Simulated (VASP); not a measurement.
# K2Nb (P6/mmm) in VASP: single point with PBE

Aim: the single point of K2Nb with PBE.

Program: VASP 6.6.1. These are calculated values, not measurements. Logs are shortened: lines on timing, memory, paths and dates and some standing lists are left out, and cuts for length are marked.

## (1) The cell of the first run

It takes space group P6/mmm (No. 191, hexagonal). Conventional cell: a = 6.212 Å, b = 6.212 Å, c = 4.059 Å, α = 90.00°, β = 90.00°, γ = 120.00°. K (site symmetry -6m2) is surrounded by 5 K at 3.59 to 4.06 Å and 6 Nb at 4.12 Å. Nb (site symmetry 6/mmm) is surrounded by 2 Nb at 4.06 Å and 12 K at 4.12 Å.

The cell comes from a database or a generator and needn't be the stable form of this composition.

## (2) Single point, PBE (Ag replaced by Nb, lengths x 1.021, strained and moved within the space group)

INCAR reads:

```
PREC = Accurate
ENCUT = 520
EDIFF = 1E-7
ISMEAR = 0
SIGMA = 0.1
LREAL = F
LASPH = T
NELM = 100
ALGO = Normal
ISIF = 2
LWAVE = F
LCHARG = F
GGA = PE
NBANDS = 22
```

KPOINTS reads:

```
regular mesh
0
Gamma
  9 9 10
```

POSCAR reads:

```
K2Nb
1.0
    6.2115768701      0.0000000000      0.0000000000
   -3.1057884350      5.3793833671      0.0000000000
    0.0000000000      0.0000000000      4.0587509518
K Nb
2 1
Direct
    0.6666666700      0.3333333300      0.5000000000
    0.3333333300      0.6666666700      0.5000000000
    0.0000000000      0.0000000000      0.0000000000
```

Potentials or basis: VASP PAW PBE potentials, release 64 (K_sv, Nb_sv).

Command:

```
$ cat potpaw_PBE.64/K_sv/POTCAR potpaw_PBE.64/Nb_sv/POTCAR > POTCAR
$ mpirun -np 1 vasp_std > vasp.out
```

OUTCAR:

```text
PREC = Accurate
   ENCUT = 520
   EDIFF = 1E-7
   ISMEAR = 0
   LREAL = F
   LASPH = T
   NELM = 100
   ISIF = 2
   GGA = PE

 ion  position               nearest neighbor table
   1  0.667  0.333  0.500-   2 3.59   2 3.59   2 3.59
   2  0.333  0.667  0.500-   1 3.59   1 3.59   1 3.59
   3  0.000  0.000  0.000-

  LATTYP: Found a hexagonal cell.
 ALAT       =     6.2115768701
 C/A-ratio  =     0.6534171655

  Lattice vectors:

 A1 = (   6.2115768701,   0.0000000000,   0.0000000000)
 A2 = (  -3.1057884350,   5.3793833671,   0.0000000000)
 A3 = (   0.0000000000,   0.0000000000,   4.0587509518)

Analysis of symmetry for initial positions (statically):
=====================================================================
 Subroutine PRICEL returns:
 Original cell was already a primitive cell.

 Routine SETGRP: Setting up the symmetry group for a
 hexagonal supercell.

 Subroutine GETGRP returns: Found 24 space group operations
 (whereof 24 operations were pure point group operations)
 out of a pool of 24 trial point group operations.

The static configuration has the point symmetry D_6h.

Analysis of symmetry for dynamics (positions and initial velocities):
=====================================================================
 Subroutine PRICEL returns:
 Original cell was already a primitive cell.

 Routine SETGRP: Setting up the symmetry group for a
 hexagonal supercell.

 Subroutine GETGRP returns: Found 24 space group operations
 (whereof 24 operations were pure point group operations)
 out of a pool of 24 trial point group operations.

The dynamic configuration has the point symmetry D_6h.

 Subroutine INISYM returns: Found 24 space group operations
 (whereof 24 operations are pure point group operations),
 and found     1 'primitive' translations

----------------------------------------------------------------------------------------

                                     Primitive cell

  volume of cell :     135.6209

  direct lattice vectors                    reciprocal lattice vectors
     6.211576870  0.000000000  0.000000000     0.160989717  0.092947456  0.000000000
    -3.105788435  5.379383367  0.000000000     0.000000000  0.185894912  0.000000000
     0.000000000  0.000000000  4.058750952     0.000000000  0.000000000  0.246381217

  length of vectors
     6.211576870  6.211576870  4.058750952     0.185894912  0.185894912  0.246381217

  position of ions in fractional coordinates (direct lattice)
     0.666666670  0.333333330  0.500000000
     0.333333330  0.666666670  0.500000000
     0.000000000  0.000000000  0.000000000

  ion indices of the primitive-cell ions
   primitive index   ion index
                 1           1
                 2           2
                 3           3

----------------------------------------------------------------------------------------

 KPOINTS: regular mesh

Automatic generation of k-mesh.
 Grid dimensions read from file:
 generate k-points for:    9    9   10

 Generating k-lattice:

  Cartesian coordinates                     Fractional coordinates (reciprocal lattice)
     0.017887746  0.010327495  0.000000000     0.111111111 -0.000000000  0.000000000
     0.000000000  0.020654990  0.000000000     0.000000000  0.111111111  0.000000000
     0.000000000  0.000000000  0.024638122     0.000000000  0.000000000  0.100000000

  Length of vectors
     0.020654990  0.020654990  0.024638122

  Shift w.r.t. Gamma in fractional coordinates (k-lattice)
     0.000000000  0.000000000  0.000000000

 Subroutine IBZKPT returns following result:
 ===========================================

 Found     72 irreducible k-points:

 Following reciprocal coordinates:
            Coordinates               Weight
  0.000000  0.000000  0.000000      1.000000
  0.111111  0.000000  0.000000      6.000000
  0.222222  0.000000  0.000000      6.000000
  0.333333  0.000000  0.000000      6.000000
  0.444444  0.000000  0.000000      6.000000
  0.111111  0.111111  0.000000      6.000000
[... 16 lines left out ...]
  0.333333  0.222222  0.100000     24.000000
  0.333333  0.333333  0.100000      4.000000
 [... further k-points ...]
   k-points           NKPTS =     72   k-points in BZ     NKDIM =     72   number of bands    NBANDS=     22
   number of dos      NEDOS =    301   number of ions     NIONS =      3
   total plane-waves  NPLWV =  69120
   dimension x,y,z NGX =    48 NGY =   48 NGZ =   30
   dimension x,y,z NGXF=    96 NGYF=   96 NGZF=   60
   ions per type =               2   1
   NGX,Y,Z   is equivalent  to a cutoff of  12.85, 12.85, 12.29 a.u.
   NGXF,Y,Z  is equivalent  to a cutoff of  25.69, 25.69, 24.58 a.u.
 SYSTEM =  unknown system
   PREC   = accura    normal or accurate (medium, high low for compatibility)
   ISTART =      0    job   : 0-new  1-cont  2-samecut
   ICHARG =      2    charge: 1-file 2-atom 10-const
   ISPIN  =      1    spin polarized calculation?
   LNONCOLLINEAR =      F non collinear calculations
   LSORBIT =      F    spin-orbit coupling
   LASPH  =      T    aspherical Exc in radial PAW
   ENCUT  =  520.0 eV  38.22 Ry    6.18 a.u.  11.55 11.55  7.55*2*pi/ulx,y,z
   NELM   =    100;   NELMIN=  2; NELMDL= -5     # of ELM steps
   EDIFF  = 0.1E-06   stopping-criterion for ELM
   LREAL  =      F    real-space projection
   EDIFFG = 0.1E-05   stopping-criterion for IOM
   NSW    =      0    number of steps for IOM
   IBRION =     -1    ionic relax: 0-MD 1-quasi-New 2-CG
   NFREE  =      0    steps in history (QN), initial steepest desc. (CG)
   ISIF   =      2    stress and relaxation
   ISYM   =      2    0-nonsym 1-usesym 2-fastsym
   POTIM  = 0.5000    time-step for ionic-motion
   TEBEG  =    0.0;   TEEND  =   0.0 temperature during run
   PSTRESS=    0.0 pullay stress
   NELECT =      31.0000    total number of electrons
   NUPDOWN=      -1.0000    fix difference up-down
   EMIN   =  10.00;   EMAX   =-10.00  energy-range for DOS
   EFERMI =   0.00;   METHOD = LEGACY
   ISMEAR =     0;   SIGMA  =   0.10  broadening in eV -4-tet -1-fermi 0-gaus
   EFERMI_NEDOS =   21; number of points for ismear=-14 and -15
   IALGO  =     38    algorithm
   IMIX   =      4    mixing-type and parameters
     AMIX     =   0.40;   BMIX     =  1.00
     AMIX_MAG =   1.60;   BMIX_MAG =  1.00
  volume/ion in A,a.u.               =      45.21       305.07
  Fermi-wavevector in a.u.,A,eV,Ry     =   1.000967  1.891554 13.632155  1.001935
  Thomas-Fermi vector in A             =   2.133358
   LORBIT       =      0    0 simple, 1 ext, 2 COOP (PROOUT), +10 PAW based schemes
   GGA     = PE    functional components
   LHFCALC =     F    Hartree Fock is set to
   AEXX    =    0.0000 exact exchange contribution
   IVDW    =     0    specifies the selected vdW correction
   LEPSILON=     F    determine dielectric tensor
   LRPA    =     F    only Hartree local field effects (RPA)
 non-spin polarized calculation
 Gauss-broadening in eV      SIGMA  =   0.10
  energy-cutoff  :      520.00
  volume of cell :      135.62
 maximum number of plane-waves:      3681
 NGX is ok and might be reduce to    48
   NGX = 23   NGY = 23   NGZ = 15

 number of electron      30.9999998 magnetization

 Free energy of the ion-electron system (eV)
  ---------------------------------------------------
  ext. energy  EPLUGINS =         0.00000000
  ---------------------------------------------------
  free energy    TOTEN  =        -6.79132550 eV

  energy without entropy =       -6.72955438  energy(sigma->0) =       -6.76043994

 E-fermi :   1.2855     XC(G=0):  -7.3810

 val. band max:        1.2847537390   @ k =   0.4444   0.1111   0.0000
 cond. band min:       1.2907896919   @ k =   0.0000   0.0000   0.3000
 fundamental gap:      0.0060359529
 Fermi energy:         1.2854661942

 k-point     1 :       0.0000    0.0000    0.0000
  band No.  band energies     occupation
      1     -54.1673      2.00000
      2     -30.2023      2.00000
      3     -30.2023      2.00000
      4     -30.1468      2.00000
      5     -29.9471      2.00000
      6     -29.8895      2.00000
[... 14 lines left out ...]
     21       4.7304      0.00000
     22       4.7540      0.00000

 k-point     2 :       0.1111    0.0000    0.0000
  band No.  band energies     occupation
      1     -54.1673      2.00000
      2     -30.2024      2.00000
      3     -30.2023      2.00000
      4     -30.1468      2.00000
      5     -29.9455      2.00000
      6     -29.8911      2.00000
[... 14 lines left out ...]
     21       4.5929      0.00000
     22       4.8890      0.00000

 k-point     3 :       0.2222    0.0000    0.0000
  band No.  band energies     occupation
      1     -54.1673      2.00000
      2     -30.2026      2.00000
      3     -30.2023      2.00000
      4     -30.1468      2.00000
      5     -29.9409      2.00000
      6     -29.8954      2.00000
[... 14 lines left out ...]
     21       4.3812      0.00000
     22       5.1320      0.00000

 k-point     4 :       0.3333    0.0000    0.0000
  band No.  band energies     occupation
      1     -54.1673      2.00000
      2     -30.2029      2.00000
      3     -30.2023      2.00000
      4     -30.1468      2.00000
      5     -29.9345      2.00000
      6     -29.9017      2.00000
[... 14 lines left out ...]
     21       4.2448      0.00000
     22       5.2075      0.00000

 k-point     5 :       0.4444    0.0000    0.0000
  band No.  band energies     occupation
      1     -54.1673      2.00000
      2     -30.2031      2.00000
      3     -30.2023      2.00000
      4     -30.1468      2.00000
      5     -29.9284      2.00000
      6     -29.9077      2.00000
[... 417 lines left out ...]
 k-point    22 :       0.2222    0.2222    0.1000
  band No.  band energies     occupation
      1     -54.1673      2.00000
      2     -30.2027      2.00000
      3     -30.2023      2.00000
      4     -30.1488      2.00000
      5     -29.9299      2.00000
      6     -29.9045      2.00000
[... 14 lines left out ...]
     21       4.9190      0.00000
     22       4.9750      0.00000

 k-point    23 :       0.3333    0.2222    0.1000
  band No.  band energies     occupation
      1     -54.1673      2.00000
      2     -30.2027      2.00000
      3     -30.2023      2.00000
      4     -30.1488      2.00000
      5     -29.9236      2.00000
      6     -29.9108      2.00000
[... 14 lines left out ...]
     21       4.8665      0.00000
     22       5.2526      0.00000

 k-point    24 :       0.3333    0.3333    0.1000
  band No.  band energies     occupation
      1     -54.1673      2.00000
      2     -30.2025      2.00000
      3     -30.2025      2.00000
      4     -30.1488      2.00000
      5     -29.9172      2.00000
      6     -29.9172      2.00000
[... 14 lines left out ...]
     21       4.9104      0.00000
     22       5.5853      0.00000

 [... further k-points ...]

------------------------ aborting loop because EDIFF is reached ----------------------------------------

  FORCE on cell =-STRESS in cart. coord.  units (eV):
  Direction    XX          YY          ZZ          XY          YZ          ZX
  --------------------------------------------------------------------------------------
  -------------------------------------------------------------------------------------
  Total       -0.4107264     -0.4107264     -4.8950322     -0.0000000     -0.0000000     -0.0000000
  in kB       -4.8521748     -4.8521748    -57.8281592     -0.0000000     -0.0000000     -0.0000000
  external PRESSURE =     -22.5108363 kB  Pullay stress =       0.0000000 kB

 VOLUME and BASIS-vectors are now :
 -----------------------------------------------------------------------------
  energy-cutoff  :      520.00
  volume of cell :      135.62
      direct lattice vectors                 reciprocal lattice vectors
     6.211576870  0.000000000  0.000000000     0.160989717  0.092947456  0.000000000
    -3.105788435  5.379383367  0.000000000     0.000000000  0.185894912  0.000000000
     0.000000000  0.000000000  4.058750952     0.000000000  0.000000000  0.246381217

 POSITION                                       TOTAL-FORCE (eV/Angst)
 -----------------------------------------------------------------------------------
      3.10579      1.79313      2.02938         0.000000      0.000000      0.000000
     -0.00000      3.58626      2.02938         0.000000     -0.000000      0.000000
      0.00000      0.00000      0.00000        -0.000000     -0.000000      0.000000
 -----------------------------------------------------------------------------------
    total drift:                                0.000000      0.000000      0.000000

  FREE ENERGIE OF THE ION-ELECTRON SYSTEM (eV)
  ---------------------------------------------------
  free  energy   TOTEN  =        -6.7913254964 eV

  energy  without entropy=       -6.7295543761  energy(sigma->0) =       -6.76043994
```

It took 4 min on 1 thread of AMD EPYC 7R43 (Zen 3), shared host; peak memory 0.34 GiB.

Results:

```
Free energy            : -6.7913 eV
Pressure               : -2.3 GPa
Band gap on the k mesh : none (metal or under the smearing width)
```
